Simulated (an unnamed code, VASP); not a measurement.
**TiRh in two plane-wave programs**

Aim: how closely do two programs agree when they are given the same cell, functional and k mesh? The cell is taken from a series of runs on this material, whose earlier steps may have relaxed, scaled, displaced or heated it; both programs get it as it stands.

Calculated with the unnamed code; plane waves, with VASP 6.6.1 beside it; LDA.

**1. The structure**

Symmetry: Pm-3m, No. 221, cubic system. Conventional cell: a = 3.115 Å, b = 3.115 Å, c = 3.115 Å, α = 90.00°, β = 90.00°, γ = 90.00°. Nearest to Ti lie 8 Rh at 2.70 Å. Rh has 8 Ti at 2.70 Å nearest. Farther neighbours are not listed.

**2. VASP: relaxation of cell and atoms, LDA**

The relaxed volume is the usual yardstick between codes: in a stiff, nearly cubic crystal its relative difference is about their pressure difference at one cell divided by the bulk modulus.

Lines of VASP's logs that name or quote its potential files are left out.

File INCAR:

```
PREC = Accurate ; ENCUT = 600
EDIFF = 1E-6 ; ISMEAR = 0
SIGMA = 0.1 ; LREAL = False
LASPH = True ; NELM = 100
ALGO = Fast ; ISIF = 3
LWAVE = False ; LCHARG = False
IBRION = 2 ; NSW = 100
EDIFFG = -0.05
```

File POSCAR:

```
TiRh
1.0
    3.1152020000      0.0000000000      0.0000000000
    0.0000000000      3.1152020000      0.0000000000
    0.0000000000      0.0000000000      3.1152020000
Ti Rh
1 1
Direct
    0.5000000000      0.5000000000      0.5000000000
    0.0000000000      0.0000000000      0.0000000000
```

File KPOINTS:

```
regular mesh
0
Gamma
  6 6 6
```

Potentials, in the order of the species: Ti_sv and Rh_pv (LDA family, release 64).

Command:

```
$ mpirun -np 1 vasp_std > vasp.out
```

Numbers of over 12 decimals in the logs are rounded to 6 here.

The log of the run:

```text
[banner, memory and clock lines left out]
POSCAR found type information on POSCAR TiRh
 POSCAR found :  2 types and       2 ions
 LDA part: xc-table for (Slater(with rela. corr.)+CA(PZ))
 , standard interpolation
 POSCAR, INCAR and KPOINTS ok, starting setup
 FFT: planning ... GRIDC
 FFT: planning ... GRID_SOFT
 FFT: planning ... GRID
 WAVECAR not read
 entering main loop
N       E                     dE             d eps       ncg     rms          rms(c)
DAV:   1     0.311545878003E+03    0.31155E+03   -0.16812E+04   680   0.207E+03
DAV:   2     0.614402481642E-02   -0.31154E+03   -0.30818E+03   725   0.569E+02
DAV:   3    -0.202567220948E+02   -0.20263E+02   -0.19717E+02  1180   0.126E+02
DAV:   4    -0.211054871730E+02   -0.84877E+00   -0.84750E+00   776   0.211E+01
DAV:   5    -0.211380914155E+02   -0.32604E-01   -0.32599E-01  1029   0.347E+00    0.121E+01
RMM:   6    -0.204443203549E+02    0.69377E+00   -0.17219E+01   816   0.309E+01    0.130E+01
RMM:   7    -0.187441036373E+02    0.17002E+01   -0.53400E+00   770   0.198E+01    0.338E+00
RMM:   8    -0.185910314251E+02    0.15307E+00   -0.12464E+00   794   0.795E+00    0.115E+00
RMM:   9    -0.186049939354E+02   -0.13963E-01   -0.23952E-01   801   0.492E+00    0.691E-01
RMM:  10    -0.186157029955E+02   -0.10709E-01   -0.14746E-01   827   0.199E+00    0.352E-01
RMM:  11    -0.186162061688E+02   -0.50317E-03   -0.19845E-02   869   0.118E+00    0.168E-01
RMM:  12    -0.186177182932E+02   -0.15121E-02   -0.12465E-02   865   0.789E-01    0.240E-01
RMM:  13    -0.186169959440E+02    0.72235E-03   -0.35314E-03   868   0.524E-01    0.328E-02
RMM:  14    -0.186171883361E+02   -0.19239E-03   -0.20965E-03   931   0.246E-01    0.276E-02
RMM:  15    -0.186172123073E+02   -0.23971E-04   -0.39068E-04   885   0.113E-01    0.930E-03
RMM:  16    -0.186172367976E+02   -0.24490E-04   -0.26301E-04   838   0.760E-02    0.149E-02
RMM:  17    -0.186172481175E+02   -0.11320E-04   -0.13422E-04   787   0.572E-02    0.397E-03
RMM:  18    -0.186172536351E+02   -0.55175E-05   -0.65467E-05   689   0.385E-02    0.202E-03
RMM:  19    -0.186172568845E+02   -0.32494E-05   -0.35370E-05   587   0.279E-02    0.183E-03
RMM:  20    -0.186172590494E+02   -0.21648E-05   -0.23821E-05   549   0.228E-02    0.158E-03
RMM:  21    -0.186172603891E+02   -0.13398E-05   -0.14434E-05   449   0.183E-02    0.572E-04
RMM:  22    -0.186172614044E+02   -0.10152E-05   -0.11234E-05   431   0.162E-02    0.399E-04
RMM:  23    -0.186172620450E+02   -0.64061E-06   -0.72209E-06   388   0.136E-02
   1 F= -.18617262E+02 E0= -.18609993E+02  d E =-.186173E+02
       N       E                     dE             d eps       ncg     rms          rms(c)
DAV:   1    -0.346232671423E+02   -0.16006E+02   -0.31966E+02   730   0.215E+02    0.469E+01
RMM:   2    -0.250968357604E+02    0.95264E+01   -0.10643E+02   718   0.923E+01    0.182E+01
RMM:   3    -0.182385296795E+02    0.68583E+01   -0.13450E+01   775   0.431E+01    0.100E+01
RMM:   4    -0.183382212822E+02   -0.99692E-01   -0.66553E+00   807   0.178E+01    0.664E+00
RMM:   5    -0.195204466782E+02   -0.11822E+01   -0.58061E+00   821   0.223E+01    0.823E+00
RMM:   6    -0.182935708233E+02    0.12269E+01   -0.34901E+00   813   0.166E+01    0.204E+00
RMM:   7    -0.184244382510E+02   -0.13087E+00   -0.58953E-01   824   0.661E+00    0.215E+00
RMM:   8    -0.185035521147E+02   -0.79114E-01   -0.40883E-01   868   0.300E+00    0.233E+00
RMM:   9    -0.184414720491E+02    0.62080E-01   -0.16618E-01   836   0.317E+00    0.101E+00
RMM:  10    -0.184369421027E+02    0.45299E-02   -0.15533E-01   852   0.231E+00    0.491E-01
RMM:  11    -0.184374054811E+02   -0.46338E-03   -0.17418E-02   883   0.103E+00    0.243E-01
RMM:  12    -0.184383756443E+02   -0.97016E-03   -0.97586E-03   897   0.509E-01    0.242E-01
RMM:  13    -0.184383293400E+02    0.46304E-04   -0.64460E-03   861   0.597E-01    0.154E-01
RMM:  14    -0.184380166658E+02    0.31267E-03   -0.12482E-03   869   0.272E-01    0.586E-02
RMM:  15    -0.184380573744E+02   -0.40709E-04   -0.85163E-04   871   0.139E-01    0.494E-02
RMM:  16    -0.184380529239E+02    0.44505E-05   -0.32125E-04   876   0.141E-01    0.847E-03
RMM:  17    -0.184380779558E+02   -0.25032E-04   -0.21803E-04   828   0.741E-02    0.241E-02
RMM:  18    -0.184380822036E+02   -0.42478E-05   -0.11721E-04   748   0.595E-02    0.514E-03
RMM:  19    -0.184380874435E+02   -0.52399E-05   -0.54609E-05   627   0.377E-02    0.222E-03
RMM:  20    -0.184380914417E+02   -0.39981E-05   -0.40306E-05   578   0.273E-02    0.877E-04
RMM:  21    -0.184380932464E+02   -0.18048E-05   -0.17876E-05   462   0.197E-02    0.987E-04
RMM:  22    -0.184380948962E+02   -0.16497E-05   -0.15841E-05   373   0.166E-02    0.130E-03
RMM:  23    -0.184380956922E+02   -0.79597E-06   -0.80803E-06   447   0.150E-02
   2 F= -.18438096E+02 E0= -.18431143E+02  d E =0.179166E+00
       N       E                     dE             d eps       ncg     rms          rms(c)
DAV:   1    -0.254443295209E+02   -0.70062E+01   -0.13954E+02   714   0.160E+02    0.217E+01
RMM:   2    -0.225727588576E+02    0.28716E+01   -0.29981E+01   752   0.523E+01    0.216E+01
RMM:   3    -0.191057366681E+02    0.34670E+01   -0.97356E+00   770   0.333E+01    0.712E+00
RMM:   4    -0.186462196521E+02    0.45952E+00   -0.29934E+00   846   0.129E+01    0.397E+00
RMM:   5    -0.186154854793E+02    0.30734E-01   -0.93974E-01   836   0.757E+00    0.207E+00
RMM:   6    -0.186682057875E+02   -0.52720E-01   -0.41251E-01   809   0.359E+00    0.119E+00
RMM:   7    -0.186777781438E+02   -0.95724E-02   -0.14928E-01   798   0.275E+00    0.958E-01
RMM:   8    -0.186992686285E+02   -0.21490E-01   -0.74269E-02   828   0.202E+00    0.769E-01
RMM:   9    -0.186943199515E+02    0.49487E-02   -0.34200E-02   859   0.126E+00    0.156E-01
RMM:  10    -0.186955789431E+02   -0.12590E-02   -0.15513E-02   881   0.562E-01    0.652E-02
RMM:  11    -0.186959881882E+02   -0.40925E-03   -0.44012E-03   923   0.405E-01    0.791E-02
RMM:  12    -0.186961454864E+02   -0.15730E-03   -0.22727E-03   866   0.243E-01    0.175E-02
RMM:  13    -0.186962110392E+02   -0.65553E-04   -0.75192E-04   905   0.136E-01    0.800E-03
RMM:  14    -0.186962450215E+02   -0.33982E-04   -0.36186E-04   764   0.875E-02    0.480E-03
RMM:  15    -0.186962634343E+02   -0.18413E-04   -0.19375E-04   651   0.676E-02    0.282E-03
RMM:  16    -0.186962784982E+02   -0.15064E-04   -0.15368E-04   637   0.558E-02    0.654E-03
RMM:  17    -0.186962844627E+02   -0.59644E-05   -0.65155E-05   579   0.415E-02    0.596E-04
RMM:  18    -0.186962913871E+02   -0.69245E-05   -0.70069E-05   477   0.325E-02    0.957E-04
RMM:  19    -0.186962939928E+02   -0.26057E-05   -0.28003E-05   410   0.267E-02    0.120E-03
RMM:  20    -0.186962972582E+02   -0.32654E-05   -0.33808E-05   393   0.225E-02    0.128E-03
RMM:  21    -0.186962983290E+02   -0.10707E-05   -0.11974E-05   498   0.197E-02    0.675E-04
RMM:  22    -0.186962998933E+02   -0.15643E-05   -0.15733E-05   448   0.170E-02    0.449E-04
RMM:  23    -0.186963004022E+02   -0.50887E-06   -0.61306E-06   325   0.142E-02
   3 F= -.18696300E+02 E0= -.18688937E+02  d E =-.790384E-01
[... lines that VASP prints between these steps are left out, but for these:]
WARNING in EDDRMM: call to ZHEGV failed, returncode =   6  3     12
 reached required accuracy - stopping structural energy minimisation
```

Parts of OUTCAR (step 2):

```text
 ion  position               nearest neighbor table
   1  0.500  0.500  0.500-   2 2.70   2 2.70   2 2.70   2 2.70   2 2.70   2 2.70   2 2.70   2 2.70

   2  0.000  0.000  0.000-   1 2.70   1 2.70   1 2.70   1 2.70   1 2.70   1 2.70   1 2.70   1 2.70

----------------------------------------------------------------------------------------

  volume of cell :      30.2314

  direct lattice vectors                    reciprocal lattice vectors
     3.115202000  0.000000000  0.000000000     0.321006471  0.000000000  0.000000000
     0.000000000  3.115202000  0.000000000     0.000000000  0.321006471  0.000000000
     0.000000000  0.000000000  3.115202000     0.000000000  0.000000000  0.321006471

 Following reciprocal coordinates:
            Coordinates               Weight
  0.000000  0.000000  0.000000      1.000000
  0.166667  0.000000  0.000000      6.000000
  0.333333  0.000000  0.000000      6.000000
  0.500000  0.000000  0.000000      3.000000
  0.166667  0.166667  0.000000     12.000000
  0.333333  0.166667  0.000000     24.000000
  0.500000  0.166667  0.000000     12.000000
  0.333333  0.333333  0.000000     12.000000
  0.500000  0.333333  0.000000     12.000000
  0.500000  0.500000  0.000000      3.000000
  0.166667  0.166667  0.166667      8.000000
  0.333333  0.166667  0.166667     24.000000
  0.500000  0.166667  0.166667     12.000000
  0.333333  0.333333  0.166667     24.000000
  0.500000  0.333333  0.166667     24.000000
  0.500000  0.500000  0.166667      6.000000
  0.333333  0.333333  0.333333      8.000000
  0.500000  0.333333  0.333333     12.000000
  0.500000  0.500000  0.333333      6.000000
  0.500000  0.500000  0.500000      1.000000
   k-points           NKPTS =     20   k-points in BZ     NKDIM =     20   number of bands    NBANDS=     17
   number of dos      NEDOS =    301   number of ions     NIONS =      2
   total plane-waves  NPLWV =  21952
   dimension x,y,z NGX =    28 NGY =   28 NGZ =   28
   dimension x,y,z NGXF=    56 NGYF=   56 NGZF=   56
   ions per type =               1   1
[...]
2     -35.4440      2.00000
      3     -35.4169      2.00000
      4     -35.3212      2.00000
      5     -22.1936      2.00000
      6     -22.1265      2.00000
      7     -21.9492      2.00000
      8       6.0648      2.00000
      9       6.1198      2.00000
     10       7.6905      2.00000
     11       7.8075      2.00000
     12       9.0773      2.00000
     13      10.8449      2.00000
     14      11.1574      1.91411
     15      12.1215      0.00000
     16      12.8885      0.00000
     17      13.7947      0.00000

 k-point    10 :       0.5000    0.5000    0.0000
  band No.  band energies     occupation
      1     -45.4229      2.00000
      2     -35.4461      2.00000
      3     -35.4461      2.00000
      4     -35.3187      2.00000
      5     -22.1780      2.00000
      6     -22.1780      2.00000
      7     -21.9424      2.00000
      8       5.7307      2.00000
      9       5.9360      2.00000
     10       7.4557      2.00000
     11       7.4557      2.00000
     12      10.5022      2.00000
     13      11.3209      0.55232
     14      12.2094      0.00000
     15      12.2094      0.00000
     16      12.6115      0.00000
     17      13.8280      0.00000

 k-point    11 :       0.1667    0.1667    0.1667
  band No.  band energies     occupation
      1     -45.4557      2.00000
      2     -35.3641      2.00000
      3     -35.3641      2.00000
      4     -35.3569      2.00000
      5     -22.0444      2.00000
      6     -22.0256      2.00000
      7     -22.0256      2.00000
      8       5.1744      2.00000
      9       6.6712      2.00000
     10       6.6712      2.00000
     11       8.3191      2.00000
     12       8.3191      2.00000
     13       8.9676      2.00000
     14      12.0542      0.00000
     15      12.0542      0.00000
     16      12.1795      0.00000
     17      13.2591      0.00000

 k-point    12 :       0.3333    0.1667    0.1667
  band No.  band energies     occupation
      1     -45.4439      2.00000
      2     -35.4145      2.00000
      3     -35.3575      2.00000
      4     -35.3570      2.00000
      5     -22.1542      2.00000
      6     -22.0245      2.00000
      7     -22.0197      2.00000
      8       6.1805      2.00000
      9       7.0835      2.00000
     10       7.2913      2.00000
     11       8.0013      2.00000
     12       8.2723      2.00000
     13       8.6387      2.00000
     14      11.6729      0.00000
     15      12.1631      0.00000
     16      12.1754      0.00000
     17      12.8899      0.00000

------------------------ aborting loop because EDIFF is reached ----------------------------------------

  FORCE on cell =-STRESS in cart. coord.  units (eV):
  Direction    XX          YY          ZZ          XY          YZ          ZX
  --------------------------------------------------------------------------------------
  augment   162.84347   162.84347   162.84347    -0.00000    -0.00000     0.00000
  -------------------------------------------------------------------------------------
  Total       -0.0825547     -0.0825547     -0.0825547     -0.0000000     -0.0000000      0.0000000
  in kB       -4.6608439     -4.6608439     -4.6608439     -0.0000000     -0.0000000      0.0000000
  external PRESSURE =      -4.6608439 kB  Pullay stress =       0.0000000 kB

 VOLUME and BASIS-vectors are now :
 -----------------------------------------------------------------------------
  energy-cutoff  :      600.00
  volume of cell :       28.38
      direct lattice vectors                 reciprocal lattice vectors
     3.050206665 -0.000000000  0.000000000     0.327846638  0.000000000 -0.000000000
     0.000000000  3.050206665  0.000000000     0.000000000  0.327846638 -0.000000000
     0.000000000  0.000000000  3.050206665    -0.000000000  0.000000000  0.327846638

 POSITION                                       TOTAL-FORCE (eV/Angst)
 -----------------------------------------------------------------------------------
      1.52510      1.52510      1.52510         0.000000      0.000000      0.000000
      0.00000      0.00000      0.00000        -0.000000      0.000000      0.000000
 -----------------------------------------------------------------------------------
    total drift:                               -0.000000      0.000000      0.000000

  FREE ENERGIE OF THE ION-ELECTRON SYSTEM (eV)
  ---------------------------------------------------
  free  energy   TOTEN  =       -18.6963004022 eV

  energy  without entropy=      -18.6815739342  energy(sigma->0) =      -18.68893717

 reached required accuracy - stopping structural energy minimisation

[... 8 further parts left out ...]
```

(Continued in part 2 of 2.)

[Lines on the potential files, build, host, timing and source positions are cut from VASP's logs without a mark.]

[Logs are printed without paths, hosts, clocks, repeated set-up lines and the standing remarks that a program may print on its own settings, such as how far it seeks lower states.]

[Hosts, paths, dates, database ids (printed as entryN), source tags and the programs' standing remarks are cut or masked in the printed files.]

[VASP runs that did not converge can be left out without a line of their own.]
